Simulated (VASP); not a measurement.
# Li (Fm-3m) in VASP: further runs

Runs on Li. Level: LDA. Tasks: single point.

Program: VASP 6.6.1. These are calculated values, not measurements. Logs are shortened: lines on timing, memory, paths and dates and some standing lists are left out, and cuts for length are marked.

## Step 1: The cell of the first run

Symmetry: Fm-3m, No. 225, cubic system. Conventional cell: a = 4.283 Å, b = 4.283 Å, c = 4.283 Å, α = 90.00°, β = 90.00°, γ = 90.00°. Li (site symmetry m-3m) has 12 Li at 3.03 Å within 4.0 Å.

This isn't the form of Li at room conditions, which is bcc.

## Step 2: Single point, LDA

The input, INCAR:

```
PREC = Accurate
ENCUT = 520
EDIFF = 1E-6
ISMEAR = 0
SIGMA = 0.1
LREAL = False
LASPH = True
NELM = 60
ALGO = Normal
ISIF = 2
LWAVE = False
LCHARG = True
LELF = True
LVHAR = True
NBANDS = 8
```

The input, KPOINTS:

```
Automatic mesh
0
Gamma
  11 11 11
```

The input, POSCAR:

```
Li
1.0
    0.0000000000      2.1416405953      2.1416405953
    2.1416405953      0.0000000000      2.1416405953
    2.1416405953      2.1416405953      0.0000000000
Li
1
Direct
    0.0000000000      0.0000000000      0.0000000000
```

Potentials or basis: VASP PAW LDA potentials, release 64 (Li_sv).

Command:

```bash
$ cat potpaw_LDA.64/Li_sv/POTCAR > POTCAR
$ mpirun -np 1 vasp_std > vasp.out
```

OUTCAR:

```text
PREC = Accurate
   ENCUT = 520
   EDIFF = 1E-6
   ISMEAR = 0
   LREAL = False
   LASPH = True
   NELM = 60
   ISIF = 2

 ion  position               nearest neighbor table
   1  0.000  0.000  0.000-

  LATTYP: Found a face centered cubic cell.
 ALAT       =     4.2832811906

  Lattice vectors:

 A1 = (   0.0000000000,   2.1416405953,   2.1416405953)
 A2 = (   2.1416405953,   0.0000000000,   2.1416405953)
 A3 = (   2.1416405953,   2.1416405953,   0.0000000000)

Analysis of symmetry for initial positions (statically):
=====================================================================
 Subroutine PRICEL returns:
 Original cell was already a primitive cell.

 Routine SETGRP: Setting up the symmetry group for a
 face centered cubic supercell.

 Subroutine GETGRP returns: Found 48 space group operations
 (whereof 48 operations were pure point group operations)
 out of a pool of 48 trial point group operations.

The static configuration has the point symmetry O_h .

Analysis of symmetry for dynamics (positions and initial velocities):
=====================================================================
 Subroutine PRICEL returns:
 Original cell was already a primitive cell.

 Routine SETGRP: Setting up the symmetry group for a
 face centered cubic supercell.

 Subroutine GETGRP returns: Found 48 space group operations
 (whereof 48 operations were pure point group operations)
 out of a pool of 48 trial point group operations.

The dynamic configuration has the point symmetry O_h .

 Subroutine INISYM returns: Found 48 space group operations
 (whereof 48 operations are pure point group operations),
 and found     1 'primitive' translations

----------------------------------------------------------------------------------------

                                     Primitive cell

  volume of cell :      19.6458

  direct lattice vectors                    reciprocal lattice vectors
     0.000000000  2.141640595  2.141640595    -0.233465877  0.233465877  0.233465877
     2.141640595  0.000000000  2.141640595     0.233465877 -0.233465877  0.233465877
     2.141640595  2.141640595  0.000000000     0.233465877  0.233465877 -0.233465877

  length of vectors
     3.028737176  3.028737176  3.028737176     0.404374761  0.404374761  0.404374761

  position of ions in fractional coordinates (direct lattice)
     0.000000000  0.000000000  0.000000000

  ion indices of the primitive-cell ions
   primitive index   ion index
                 1           1

----------------------------------------------------------------------------------------

 KPOINTS: Automatic mesh

Automatic generation of k-mesh.
 Grid dimensions read from file:
 generate k-points for:   11   11   11

 Generating k-lattice:

  Cartesian coordinates                     Fractional coordinates (reciprocal lattice)
    -0.021224171  0.021224171  0.021224171     0.090909091  0.000000000  0.000000000
     0.021224171 -0.021224171  0.021224171     0.000000000  0.090909091  0.000000000
     0.021224171  0.021224171 -0.021224171     0.000000000  0.000000000  0.090909091

  Length of vectors
     0.036761342  0.036761342  0.036761342

  Shift w.r.t. Gamma in fractional coordinates (k-lattice)
     0.000000000  0.000000000  0.000000000

 Subroutine IBZKPT returns following result:
 ===========================================

 Found     56 irreducible k-points:

 Following reciprocal coordinates:
            Coordinates               Weight
  0.000000  0.000000  0.000000      1.000000
  0.090909  0.000000  0.000000      8.000000
  0.181818  0.000000  0.000000      8.000000
  0.272727  0.000000  0.000000      8.000000
  0.363636  0.000000  0.000000      8.000000
  0.454545  0.000000  0.000000      8.000000
[... 16 lines left out ...]
 -0.272727  0.181818  0.000000     24.000000
 -0.181818  0.181818  0.000000     12.000000
 [... further k-points ...]
   k-points           NKPTS =     56   k-points in BZ     NKDIM =     56   number of bands    NBANDS=      8
   number of dos      NEDOS =    301   number of ions     NIONS =      1
   total plane-waves  NPLWV =  13824
   dimension x,y,z NGX =    24 NGY =   24 NGZ =   24
   dimension x,y,z NGXF=    48 NGYF=   48 NGZF=   48
   ions per type =               1
   NGX,Y,Z   is equivalent  to a cutoff of  13.17, 13.17, 13.17 a.u.
   NGXF,Y,Z  is equivalent  to a cutoff of  26.35, 26.35, 26.35 a.u.
 SYSTEM =  unknown system
   PREC   = accura    normal or accurate (medium, high low for compatibility)
   ISTART =      0    job   : 0-new  1-cont  2-samecut
   ICHARG =      2    charge: 1-file 2-atom 10-const
   ISPIN  =      1    spin polarized calculation?
   LNONCOLLINEAR =      F non collinear calculations
   LSORBIT =      F    spin-orbit coupling
   LASPH  =      T    aspherical Exc in radial PAW
   ENCUT  =  520.0 eV  38.22 Ry    6.18 a.u.   5.63  5.63  5.63*2*pi/ulx,y,z
   NELM   =     60;   NELMIN=  2; NELMDL= -5     # of ELM steps
   EDIFF  = 0.1E-05   stopping-criterion for ELM
   LREAL  =      F    real-space projection
   EDIFFG = 0.1E-04   stopping-criterion for IOM
   NSW    =      0    number of steps for IOM
   IBRION =     -1    ionic relax: 0-MD 1-quasi-New 2-CG
   NFREE  =      0    steps in history (QN), initial steepest desc. (CG)
   ISIF   =      2    stress and relaxation
   ISYM   =      2    0-nonsym 1-usesym 2-fastsym
   POTIM  = 0.5000    time-step for ionic-motion
   TEBEG  =    0.0;   TEEND  =   0.0 temperature during run
   PSTRESS=    0.0 pullay stress
   NELECT =       3.0000    total number of electrons
   NUPDOWN=      -1.0000    fix difference up-down
   EMIN   =  10.00;   EMAX   =-10.00  energy-range for DOS
   EFERMI =   0.00;   METHOD = LEGACY
   ISMEAR =     0;   SIGMA  =   0.10  broadening in eV -4-tet -1-fermi 0-gaus
   EFERMI_NEDOS =   21; number of points for ismear=-14 and -15
   IALGO  =     38    algorithm
   IMIX   =      4    mixing-type and parameters
     AMIX     =   0.40;   BMIX     =  1.00
     AMIX_MAG =   1.60;   BMIX_MAG =  1.00
  volume/ion in A,a.u.               =      19.65       132.58
  Fermi-wavevector in a.u.,A,eV,Ry     =   0.875035  1.653576 10.417789  0.765686
  Thomas-Fermi vector in A             =   1.994649
   LORBIT       =      0    0 simple, 1 ext, 2 COOP (PROOUT), +10 PAW based schemes
   GGA     = CA    functional components
   LHFCALC =     F    Hartree Fock is set to
   AEXX    =    0.0000 exact exchange contribution
   IVDW    =     0    specifies the selected vdW correction
   LEPSILON=     F    determine dielectric tensor
   LRPA    =     F    only Hartree local field effects (RPA)
 non-spin polarized calculation
 Gauss-broadening in eV      SIGMA  =   0.10
  energy-cutoff  :      520.00
  volume of cell :       19.65
 maximum number of plane-waves:       538
   NGX = 11   NGY = 11   NGZ = 11

 number of electron       2.9999993 magnetization

 Free energy of the ion-electron system (eV)
  ---------------------------------------------------
  ext. energy  EPLUGINS =         0.00000000
  ---------------------------------------------------
  free energy    TOTEN  =        -2.04350240 eV

  energy without entropy =       -2.03936826  energy(sigma->0) =       -2.04143533

 E-fermi :   0.7595     XC(G=0):  -7.2233

 val. band max:        0.7167420988   @ k =  -0.2727   0.2727   0.0000
 cond. band min:       0.7826476506   @ k =  -0.3636   0.1818   0.0000
 fundamental gap:      0.0659055518
 Fermi energy:         0.7595386929

 k-point     1 :       0.0000    0.0000    0.0000
  band No.  band energies     occupation
      1     -44.8878      2.00000
      2      -2.8436      2.00000
      3      15.1169      0.00000
      4      15.1169      0.00000
      5      15.1169      0.00000
      6      19.2987      0.00000
      7      19.2987      0.00000
      8      19.2987      0.00000

 k-point     2 :       0.0909    0.0000    0.0000
  band No.  band energies     occupation
      1     -44.8860      2.00000
      2      -2.6970      2.00000
      3      13.6571      0.00000
      4      14.8116      0.00000
      5      14.8116      0.00000
      6      18.4791      0.00000
      7      19.8503      0.00000
      8      19.8503      0.00000

 k-point     3 :       0.1818    0.0000    0.0000
  band No.  band energies     occupation
      1     -44.8812      2.00000
      2      -2.2570      2.00000
      3      10.8822      0.00000
      4      14.2473      0.00000
      5      14.2473      0.00000
      6      18.7159      0.00000
      7      20.4577      0.00000
      8      20.4577      0.00000

 k-point     4 :       0.2727    0.0000    0.0000
  band No.  band energies     occupation
      1     -44.8749      2.00000
      2      -1.5294      2.00000
      3       8.1412      0.00000
      4      13.7815      0.00000
      5      13.7815      0.00000
      6      19.0575      0.00000
      7      19.4340      0.00000
      8      19.4340      0.00000

 k-point     5 :       0.3636    0.0000    0.0000
  band No.  band energies     occupation
      1     -44.8690      2.00000
      2      -0.5516      2.00000
      3       5.7622      0.00000
      4      13.5065      0.00000
      5      13.5065      0.00000
      6      18.3265      0.00000
      7      18.3265      0.00000
      8      18.6929      0.00000

 k-point     6 :       0.4545    0.0000    0.0000
  band No.  band energies     occupation
      1     -44.8656      2.00000
      2       0.4448      1.99999
      3       4.0525      0.00000
      4      13.3956      0.00000
      5      13.3957      0.00000
      6      17.7080      0.00000
      7      17.7080      0.00000
      8      18.3417      0.00000

 k-point     7 :       0.0909    0.0909    0.0000
  band No.  band energies     occupation
      1     -44.8854      2.00000
      2      -2.6476      2.00000
      3      13.9629      0.00000
      4      13.9629      0.00000
      5      15.1188      0.00000
      6      17.0314      0.00000
      7      20.8254      0.00000
      8      20.8254      0.00000

 k-point     8 :       0.1818    0.0909    0.0000
  band No.  band energies     occupation
      1     -44.8817      2.00000
      2      -2.3040      2.00000
      3      11.8455      0.00000
      4      13.1652      0.00000
      5      14.9837      0.00000
      6      16.9711      0.00000
      7      19.1502      0.00000
      8      21.7156      0.00000

 k-point     9 :       0.2727    0.0909    0.0000
  band No.  band energies     occupation
      1     -44.8758      2.00000
      2      -1.6677      2.00000
      3       9.0927      0.00000
      4      12.6225      0.00000
      5      14.4719      0.00000
      6      16.7981      0.00000
      7      19.0173      0.00000
      8      21.4764      0.00000

 k-point    10 :       0.3636    0.0909    0.0000
  band No.  band energies     occupation
      1     -44.8697      2.00000
      2      -0.7577      2.00000
      3       6.5786      0.00000
      4      12.3938      0.00000
      5      13.7665      0.00000
      6      16.0475      0.00000
      7      20.1914      0.00000
      8      20.4382      0.00000
[... 78 lines left out ...]
 k-point    18 :       0.2727    0.1818    0.0000
  band No.  band energies     occupation
      1     -44.8742      2.00000
      2      -1.5101      2.00000
      3      10.1800      0.00000
      4      11.5410      0.00000
      5      13.7615      0.00000
      6      14.9722      0.00000
      7      16.5501      0.00000
      8      24.0001      0.00000

 k-point    19 :       0.3636    0.1818    0.0000
  band No.  band energies     occupation
      1     -44.8687      2.00000
      2      -0.6753      2.00000
      3       7.6227      0.00000
      4      11.2193      0.00000
      5      12.3693      0.00000
      6      15.0832      0.00000
      7      18.0012      0.00000
      8      22.8576      0.00000

 k-point    20 :       0.4545    0.1818    0.0000
  band No.  band energies     occupation
      1     -44.8643      2.00000
      2       0.3990      2.00000
      3       5.3791      0.00000
      4      11.2387      0.00000
      5      11.2552      0.00000
      6      15.1530      0.00000
      7      20.0893      0.00000
      8      21.6457      0.00000

 k-point    21 :      -0.4545    0.1818    0.0000
  band No.  band energies     occupation
      1     -44.8623      2.00000
      2       1.3217      0.00000
      3       3.9537      0.00000
      4      10.4571      0.00000
      5      11.6446      0.00000
      6      15.4019      0.00000
      7      20.7417      0.00000
      8      22.0914      0.00000

 k-point    22 :      -0.3636    0.1818    0.0000
  band No.  band energies     occupation
      1     -44.8634      2.00000
      2       0.7826      0.74381
      3       4.6687      0.00000
      4      10.0408      0.00000
      5      12.3632      0.00000
      6      15.9156      0.00000
      7      20.2149      0.00000
      8      22.2715      0.00000

 k-point    23 :      -0.2727    0.1818    0.0000
  band No.  band energies     occupation
      1     -44.8674      2.00000
      2      -0.3381      2.00000
      3       6.5833      0.00000
      4      10.0233      0.00000
      5      13.3440      0.00000
      6      16.7467      0.00000
      7      20.0761      0.00000
      8      20.9319      0.00000

 k-point    24 :      -0.1818    0.1818    0.0000
  band No.  band energies     occupation
      1     -44.8727      2.00000
      2      -1.2692      2.00000
      3       8.6278      0.00000
      4      10.6223      0.00000
      5      14.3863      0.00000
      6      17.9108      0.00000
      7      19.6729      0.00000
      8      20.1572      0.00000

 [... further k-points ...]
[... 5 lines left out ...]
  --------------------------------------------------------------------------------------
  -------------------------------------------------------------------------------------
  Total       -0.0693062     -0.0693062     -0.0693062     -0.0000000      0.0000000      0.0000000
  in kB       -5.6521381     -5.6521381     -5.6521381     -0.0000000      0.0000000      0.0000000
  external PRESSURE =      -5.6521381 kB  Pullay stress =       0.0000000 kB

 VOLUME and BASIS-vectors are now :
 -----------------------------------------------------------------------------
  energy-cutoff  :      520.00
  volume of cell :       19.65
      direct lattice vectors                 reciprocal lattice vectors
     0.000000000  2.141640595  2.141640595    -0.233465877  0.233465877  0.233465877
     2.141640595  0.000000000  2.141640595     0.233465877 -0.233465877  0.233465877
     2.141640595  2.141640595  0.000000000     0.233465877  0.233465877 -0.233465877

 POSITION                                       TOTAL-FORCE (eV/Angst)
 -----------------------------------------------------------------------------------
      0.00000      0.00000      0.00000        -0.000000      0.000000     -0.000000
 -----------------------------------------------------------------------------------
    total drift:                                0.000000      0.000000     -0.000000

  FREE ENERGIE OF THE ION-ELECTRON SYSTEM (eV)
  ---------------------------------------------------
  free  energy   TOTEN  =        -2.0435024002 eV

  energy  without entropy=       -2.0393682573  energy(sigma->0) =       -2.04143533
```

Run time: 3.7 s. Hardware: 1 thread of Intel Xeon Platinum 8488C (Sapphire Rapids), shared host; peak memory 0.11 GiB.

Results:

```
Free energy            : -2.0435 eV
Band gap on the k mesh : zero (an odd number of electrons rules out a gap without spin polarisation)
```

Caveat: the cutoff is under 1.25 times the usual one of these potentials, so pressure, stress and relaxed cells hold a basis-set (Pulay) error.

## Step 3: Single point, LDA

This run uses another cell than the first one, of 20.50 Å³/atom.

The input, INCAR:

```
SYSTEM = Li
ALGO = Normal
EDIFF = 1E-6
ENCUT = 520
ISIF = 2
ISMEAR = 0
LASPH = .TRUE.
LCHARG = .TRUE.
LELF = .TRUE.
LREAL = .FALSE.
LVHAR = .TRUE.
LWAVE = .FALSE.
NBANDS = 8
NELM = 60
PREC = Accurate
SIGMA = 0.1
```

The input, KPOINTS:

```
k-points
0
G
  11 11 11
  0 0 0
```

The input, POSCAR:

```
Li
1.0
    0.0000000000      2.1722395951      2.1722395951
    2.1722395951      0.0000000000      2.1722395951
    2.1722395951      2.1722395951      0.0000000000
Li
1
Direct
    0.0000000000      0.0000000000      0.0000000000
```

Potentials or basis: VASP PAW LDA potentials, release 64 (Li_sv).

Command:

```bash
$ cat potpaw_LDA.64/Li_sv/POTCAR > POTCAR
$ mpirun -np 1 vasp_std > vasp.out
```

Run time: 3.8 s. Hardware: 1 thread of Intel Xeon Platinum 8488C (Sapphire Rapids), shared host; peak memory 0.11 GiB.

It converged, with:

| Property | Result |
| --- | --- |
| Free energy | -2.0397 eV |
| Band gap on the k mesh | zero (an odd number of electrons rules out a gap without spin polarisation) |

Levels at points of the mesh, in eV from the Fermi level:
| k point | band 1 | band 2 | band 3 | band 4 | band 5 | band 6 | band 7 |
| --- | --- | --- | --- | --- | --- | --- | --- |
| (0.00, 0.00, 0.00) | -45.72 | -3.55 | 13.93 | 13.93 | 13.93 | 18.04 | 18.04 |

Caveat: the cutoff is under 1.25 times the usual one of these potentials, so pressure, stress and relaxed cells hold a basis-set (Pulay) error.

## Step 4: Single point, LDA

This run uses another cell than the first one, of 21.35 Å³/atom.

The input, INCAR:

```
SYSTEM = Li
PREC = Accurate
ENCUT = 520
EDIFF = 1E-7
ISMEAR = 0
SIGMA = 0.1
LREAL = .FALSE.
LASPH = .TRUE.
NELM = 100
ALGO = Normal
ISIF = 2
LWAVE = .FALSE.
LCHARG = .FALSE.
GGA = CA
NBANDS = 8
```

The input, KPOINTS:

```
Automatic mesh
0
G
  11 11 11
  0 0 0
```

The input, POSCAR:

```
Li
1.0
    0.0000000000      2.2020000000      2.2020000000
    2.2020000000      0.0000000000      2.2020000000
    2.2020000000      2.2020000000      0.0000000000
Li
1
Direct
    0.0000000000      0.0000000000      0.0000000000
```

Command:

```bash
$ cat potpaw_LDA.64/Li_sv/POTCAR > POTCAR
$ mpirun -np 1 vasp_std > vasp.out
```

Run time: 3.6 s. Hardware: 1 thread of Intel Xeon Platinum 8488C (Sapphire Rapids), shared host; peak memory 0.11 GiB.

It converged, with:

* Free energy: -2.0333 eV
* Band gap on the k mesh: zero (an odd number of electrons rules out a gap without spin polarisation)

Levels at points of the mesh, in eV from the Fermi level:
```csv
k point,band 1,band 2,band 3,band 4,band 5,band 6
"(0.00, 0.00, 0.00)",-45.79,-3.50,13.53,13.53,13.53,17.58
```

Caveat: the cutoff is under 1.25 times the usual one of these potentials, so pressure, stress and relaxed cells hold a basis-set (Pulay) error.

[end of part 1 of 2]
